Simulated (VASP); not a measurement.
# ZrHg (P4/mmm) in VASP: relaxation of cell and atoms with r2SCAN

Aim: the relaxation of cell and atoms of ZrHg with r2SCAN.

Everything below comes from runs of VASP 6.6.1. Logs are shortened: lines on timing, memory, paths and dates and some standing lists are left out, and cuts for length are marked.

### 1 The cell of the first run

The structure is tetragonal, space group P4/mmm (No. 123). Conventional cell: a = 3.147 Å, b = 3.147 Å, c = 4.170 Å, α = 90.00°, β = 90.00°, γ = 90.00°. Within 4.0 Å of Zr (site symmetry 4/mmm) lie 8 Hg at 3.05 Å and 4 Zr at 3.15 Å. Within 4.0 Å of Hg (site symmetry 4/mmm) lie 8 Zr at 3.05 Å and 4 Hg at 3.15 Å.

### 2 Relaxation of cell and atoms, r2SCAN

POSCAR

```
ZrHg
1.0
    3.1470000000      0.0000000000      0.0000000000
    0.0000000000      3.1470000000      0.0000000000
    0.0000000000      0.0000000000      4.1700000000
Zr Hg
1 1
Direct
    0.5000000000      0.5000000000      0.5000000000
    0.0000000000      0.0000000000      0.0000000000
```

INCAR.step1

```
SYSTEM = ZrHg
PREC = Accurate ; ENCUT = 600
ISMEAR = -1 ; SIGMA = 0.1
LREAL = .False. ; LASPH = .True.
NELM = 60 ; GGA = PE
ALGO = Normal ; EDIFF = 1E-4
LWAVE = .True. ; LCHARG = .False.
```

INCAR.step2

```
SYSTEM = ZrHg
PREC = Accurate ; ENCUT = 600
EDIFF = 1E-6 ; ISMEAR = -1
SIGMA = 0.1 ; LREAL = .False.
LASPH = .True. ; NELM = 60
ALGO = Normal ; ISIF = 3
LWAVE = .False. ; LCHARG = .False.
METAGGA = R2SCAN ; LMIXTAU = .True.
IBRION = 2 ; NSW = 80
EDIFFG = -0.01 ; ISTART = 1
```

KPOINTS

```
regular mesh
0
Gamma
  10 10 8
  0 0 0
```

Potentials or basis: VASP PAW PBE potentials, release 64 (Zr_sv, Hg).

Run with:

```
$ cat potpaw_PBE.64/Zr_sv/POTCAR potpaw_PBE.64/Hg/POTCAR > POTCAR
$ cp INCAR.step1 INCAR
$ mpirun -np 1 vasp_std > vasp.out
$ cp INCAR.step2 INCAR
$ mpirun -np 1 vasp_std > vasp.out
```

OUTCAR:

```text
SYSTEM = ZrHg
   PREC = Accurate
   ENCUT = 600
   EDIFF = 1E-6
   ISMEAR = -1
   LREAL = .False.
   LASPH = .True.
   NELM = 60
   ISIF = 3
   METAGGA = R2SCAN
   IBRION = 2
   NSW = 80
   EDIFFG = -0.01
   ISTART = 1

 ion  position               nearest neighbor table
   1  0.500  0.500  0.500-   2 3.05   2 3.05   2 3.05   2 3.05   2 3.05   2 3.05   2 3.05   2 3.05

   2  0.000  0.000  0.000-   1 3.05   1 3.05   1 3.05   1 3.05   1 3.05   1 3.05   1 3.05   1 3.05

  LATTYP: Found a simple tetragonal cell.
 ALAT       =     3.1470000000
 C/A-ratio  =     1.3250714967

  Lattice vectors:

 A1 = (   3.1470000000,   0.0000000000,   0.0000000000)
 A2 = (   0.0000000000,   3.1470000000,   0.0000000000)
 A3 = (   0.0000000000,   0.0000000000,   4.1700000000)

Analysis of symmetry for initial positions (statically):
=====================================================================
 Subroutine PRICEL returns:
 Original cell was already a primitive cell.

 Routine SETGRP: Setting up the symmetry group for a
 simple tetragonal supercell.

 Subroutine GETGRP returns: Found 16 space group operations
 (whereof 16 operations were pure point group operations)
 out of a pool of 16 trial point group operations.

The static configuration has the point symmetry D_4h.

Analysis of symmetry for dynamics (positions and initial velocities):
=====================================================================
 Subroutine PRICEL returns:
 Original cell was already a primitive cell.

 Routine SETGRP: Setting up the symmetry group for a
 simple tetragonal supercell.

 Subroutine GETGRP returns: Found 16 space group operations
 (whereof 16 operations were pure point group operations)
 out of a pool of 16 trial point group operations.

The dynamic configuration has the point symmetry D_4h.

 Subroutine INISYM returns: Found 16 space group operations
 (whereof 16 operations are pure point group operations),
 and found     1 'primitive' translations

----------------------------------------------------------------------------------------

                                     Primitive cell

  volume of cell :      41.2980

  direct lattice vectors                    reciprocal lattice vectors
     3.147000000  0.000000000  0.000000000     0.317762949  0.000000000  0.000000000
     0.000000000  3.147000000  0.000000000     0.000000000  0.317762949  0.000000000
     0.000000000  0.000000000  4.170000000     0.000000000  0.000000000  0.239808153

  length of vectors
     3.147000000  3.147000000  4.170000000     0.317762949  0.317762949  0.239808153

  position of ions in fractional coordinates (direct lattice)
     0.500000000  0.500000000  0.500000000
     0.000000000  0.000000000  0.000000000

  ion indices of the primitive-cell ions
   primitive index   ion index
                 1           1
                 2           2

----------------------------------------------------------------------------------------

 KPOINTS: regular mesh

Automatic generation of k-mesh.
 Grid dimensions read from file:
 generate k-points for:   10   10    8

 Generating k-lattice:

  Cartesian coordinates                     Fractional coordinates (reciprocal lattice)
     0.031776295  0.000000000  0.000000000     0.100000000  0.000000000  0.000000000
     0.000000000  0.031776295  0.000000000     0.000000000  0.100000000  0.000000000
     0.000000000  0.000000000  0.029976019     0.000000000  0.000000000  0.125000000

  Length of vectors
     0.031776295  0.031776295  0.029976019

  Shift w.r.t. Gamma in fractional coordinates (k-lattice)
     0.000000000  0.000000000  0.000000000

 Subroutine IBZKPT returns following result:
 ===========================================

 Found    105 irreducible k-points:

 Following reciprocal coordinates:
            Coordinates               Weight
  0.000000  0.000000  0.000000      1.000000
  0.100000  0.000000  0.000000      4.000000
  0.200000  0.000000  0.000000      4.000000
  0.300000  0.000000  0.000000      4.000000
  0.400000  0.000000  0.000000      4.000000
  0.500000  0.000000  0.000000      2.000000
[... 16 lines left out ...]
  0.100000  0.000000  0.125000      8.000000
  0.200000  0.000000  0.125000      8.000000
 [... further k-points ...]
   k-points           NKPTS =    105   k-points in BZ     NKDIM =    105   number of bands    NBANDS=     16
   number of dos      NEDOS =    301   number of ions     NIONS =      2
   total plane-waves  NPLWV =  28224
   dimension x,y,z NGX =    28 NGY =   28 NGZ =   36
   dimension x,y,z NGXF=    56 NGYF=   56 NGZF=   72
   ions per type =               1   1
   NGX,Y,Z   is equivalent  to a cutoff of  14.79, 14.79, 14.35 a.u.
   NGXF,Y,Z  is equivalent  to a cutoff of  29.58, 29.58, 28.70 a.u.
 SYSTEM =  ZrHg
   PREC   = accura    normal or accurate (medium, high low for compatibility)
   ISTART =      1    job   : 0-new  1-cont  2-samecut
   ICHARG =      0    charge: 1-file 2-atom 10-const
   ISPIN  =      1    spin polarized calculation?
   LNONCOLLINEAR =      F non collinear calculations
   LSORBIT =      F    spin-orbit coupling
   LASPH  =      T    aspherical Exc in radial PAW
   ENCUT  =  600.0 eV  44.10 Ry    6.64 a.u.   6.29  6.29  8.33*2*pi/ulx,y,z
   NELM   =     60;   NELMIN=  2; NELMDL=  0     # of ELM steps
   EDIFF  = 0.1E-05   stopping-criterion for ELM
   LREAL  =      F    real-space projection
   EDIFFG = -.1E-01   stopping-criterion for IOM
   NSW    =     80    number of steps for IOM
   IBRION =      2    ionic relax: 0-MD 1-quasi-New 2-CG
   NFREE  =      1    steps in history (QN), initial steepest desc. (CG)
   ISIF   =      3    stress and relaxation
   ISYM   =      2    0-nonsym 1-usesym 2-fastsym
   POTIM  = 0.5000    time-step for ionic-motion
   TEBEG  =    0.0;   TEEND  =   0.0 temperature during run
   PSTRESS=    0.0 pullay stress
   NELECT =      24.0000    total number of electrons
   NUPDOWN=      -1.0000    fix difference up-down
   EMIN   =  10.00;   EMAX   =-10.00  energy-range for DOS
   EFERMI =   0.00;   METHOD = LEGACY
   ISMEAR =    -1;   SIGMA  =   0.10  broadening in eV -4-tet -1-fermi 0-gaus
   EFERMI_NEDOS =   21; number of points for ismear=-14 and -15
   IALGO  =     38    algorithm
   IMIX   =      4    mixing-type and parameters
     AMIX     =   0.40;   BMIX     =  1.00
     AMIX_MAG =   1.60;   BMIX_MAG =  1.00
  volume/ion in A,a.u.               =      20.65       139.35
  Fermi-wavevector in a.u.,A,eV,Ry     =   1.366162  2.581671 25.393879  1.866397
  Thomas-Fermi vector in A             =   2.492326
   LORBIT       =      0    0 simple, 1 ext, 2 COOP (PROOUT), +10 PAW based schemes
   METAGGA = R2SCAN    functional components
   LHFCALC =     F    Hartree Fock is set to
   AEXX    =    0.0000 exact exchange contribution
   IVDW    =     0    specifies the selected vdW correction
   LEPSILON=     F    determine dielectric tensor
   LRPA    =     F    only Hartree local field effects (RPA)
 conjugate gradient relaxation of ions
 non-spin polarized calculation
  energy-cutoff  :      600.00
  volume of cell :       41.30
 maximum number of plane-waves:      1400
 NGX is ok and might be reduce to    28
   NGX = 13   NGY = 13   NGZ = 17

--------------------------------------- Ionic step        1  -------------------------------------------

 number of electron      23.9999999 magnetization

 Free energy of the ion-electron system (eV)
  ---------------------------------------------------
  ext. energy  EPLUGINS =         0.00000000
  ---------------------------------------------------
  free energy    TOTEN  =       -72.58543836 eV

  energy without entropy =      -72.51804761  energy(sigma->0) =      -72.55174298

------------------------ aborting loop because EDIFF is reached ----------------------------------------

  FORCE on cell =-STRESS in cart. coord.  units (eV):
  Direction    XX          YY          ZZ          XY          YZ          ZX
  --------------------------------------------------------------------------------------
  -------------------------------------------------------------------------------------
  Total        0.8507710      0.8507710      1.1574439      0.0000000     -0.0000000      0.0000000
  in kB       33.0060615     33.0060615     44.9035816      0.0000000     -0.0000000      0.0000000
  external PRESSURE =      36.9719015 kB  Pullay stress =       0.0000000 kB
[... 89 lines left out ...]
  FREE ENERGIE OF THE ION-ELECTRON SYSTEM (eV)
  ---------------------------------------------------
  free  energy   TOTEN  =       -72.6003006525 eV

  energy  without entropy=      -72.5315288949  energy(sigma->0) =      -72.56591477

[... ionic steps 4 to 7 ...]

--------------------------------------- Ionic step        8  -------------------------------------------

 number of electron      23.9999998 magnetization

------------------------ aborting loop because EDIFF is reached ----------------------------------------

  FORCE on cell =-STRESS in cart. coord.  units (eV):
  Direction    XX          YY          ZZ          XY          YZ          ZX
  --------------------------------------------------------------------------------------
  -------------------------------------------------------------------------------------
  Total        0.0167915      0.0167915      0.0249075      0.0000000     -0.0000000      0.0000000
  in kB        0.6331893      0.6331893      0.9392387      0.0000000     -0.0000000      0.0000000
  external PRESSURE =       0.7352058 kB  Pullay stress =       0.0000000 kB
[... 57 lines left out ...]
  energy  without entropy=      -72.5335726364  energy(sigma->0) =      -72.56763392

--------------------------------------- Ionic step       10  -------------------------------------------

 number of electron      23.9999998 magnetization

 Free energy of the ion-electron system (eV)
  ---------------------------------------------------
  ext. energy  EPLUGINS =         0.00000000
  ---------------------------------------------------
  free energy    TOTEN  =       -72.60169503 eV

  energy without entropy =      -72.53363467  energy(sigma->0) =      -72.56766485

 E-fermi :   6.9333     XC(G=0): -12.4413

 val. band max:        6.9317920677   @ k =   0.3000   0.1000   0.1250
 cond. band min:       6.9404765131   @ k =   0.3000   0.0000   0.2500
 fundamental gap:      0.0086844454
 Fermi energy:         6.9332896725

 k-point     1 :       0.0000    0.0000    0.0000
  band No.  band energies     occupation
      1     -43.8089      2.00000
      2     -21.2872      2.00000
      3     -20.7593      2.00000
      4     -20.7593      2.00000
      5      -2.2700      2.00000
      6      -1.7042      2.00000
[... 8 lines left out ...]
     15      10.4171      0.00000
     16      11.5857      0.00000
[... 420 lines left out ...]
  band No.  band energies     occupation
      1     -43.7871      2.00000
      2     -21.2697      2.00000
      3     -20.9907      2.00000
      4     -20.7405      2.00000
      5      -1.7178      2.00000
      6      -1.1463      2.00000
[... 8 lines left out ...]
     15      10.5924      0.00000
     16      11.5580      0.00000

 [... further k-points ...]

------------------------ aborting loop because EDIFF is reached ----------------------------------------

  FORCE on cell =-STRESS in cart. coord.  units (eV):
  Direction    XX          YY          ZZ          XY          YZ          ZX
  --------------------------------------------------------------------------------------
  -------------------------------------------------------------------------------------
  Total        0.0198349      0.0198349      0.0189606      0.0000000     -0.0000000      0.0000000
  in kB        0.7480511      0.7480511      0.7150808      0.0000000     -0.0000000      0.0000000
  external PRESSURE =       0.7370610 kB  Pullay stress =       0.0000000 kB
[... 17 lines left out ...]
  FREE ENERGIE OF THE ION-ELECTRON SYSTEM (eV)
  ---------------------------------------------------
  free  energy   TOTEN  =       -72.6016950264 eV

  energy  without entropy=      -72.5336346736  energy(sigma->0) =      -72.56766485

 reached required accuracy - stopping structural energy minimisation
```

It took 13 min on 1 thread of Intel Xeon 6975P-C (Granite Rapids), shared host; peak memory 0.26 GiB.

Results:

```
Free energy                           : -72.6017 eV
Relaxed volume                        : 21.24 Å³/atom
Relaxed cell                          : a = 3.149 Å, b = 3.149 Å, c = 4.285 Å, α = 90.00°, β = 90.00°, γ = 90.00°
Space group after relaxing (to 0.1 Å) : P4/mmm (No. 123)
Energy gained by relaxing             : 8.1 meV/atom
Ionic steps                           : 10
Pressure after relaxing               : 0.1 GPa
Band gap on the k mesh                : zero (bands 12 and 13 overlap by 1.30 eV)
```

Step by step:
| step | energy change (eV) | largest force (eV/Å) | pressure (GPa) | volume (Å³) |
| --- | --- | --- | --- | --- |
| 1 | 0.0000 | 0.0000 | 3.70 | 41.30 |
| 2 | 0.0053 | 0.0000 | -3.86 | 44.21 |
| 3 | -0.0149 | 0.0000 | -0.07 | 42.61 |
| 4 | -0.0149 | 0.0000 | -0.03 | 42.58 |
| 5 | -0.0153 | 0.0000 | 0.01 | 42.57 |
| 6 | -0.0161 | 0.0000 | 0.05 | 42.52 |
| 7 | -0.0154 | 0.0000 | 0.14 | 42.41 |
| 8 | -0.0163 | 0.0000 | 0.07 | 42.49 |
| 9 | -0.0163 | 0.0000 | 0.08 | 42.49 |
| 10 | -0.0163 | 0.0000 | 0.07 | 42.48 |

Final structure:
```cif
data_structure
_symmetry_space_group_name_H-M 'P 1'
_symmetry_Int_Tables_number 1
_cell_length_a 3.1486
_cell_length_b 3.1486
_cell_length_c 4.2851
_cell_angle_alpha 90.000
_cell_angle_beta 90.000
_cell_angle_gamma 90.000
_cell_volume 42.48
loop_
_atom_site_label
_atom_site_type_symbol
_atom_site_fract_x
_atom_site_fract_y
_atom_site_fract_z
_atom_site_occupancy
Zr1 Zr 0.50000 0.50000 0.50000 1
Hg1 Hg 0.00000 0.00000 0.00000 1
```

Caveat: the PAW data sets were made with another functional, which shifts forces and pressure a little; spin-orbit coupling is left out, which moves the levels of the heavy elements.
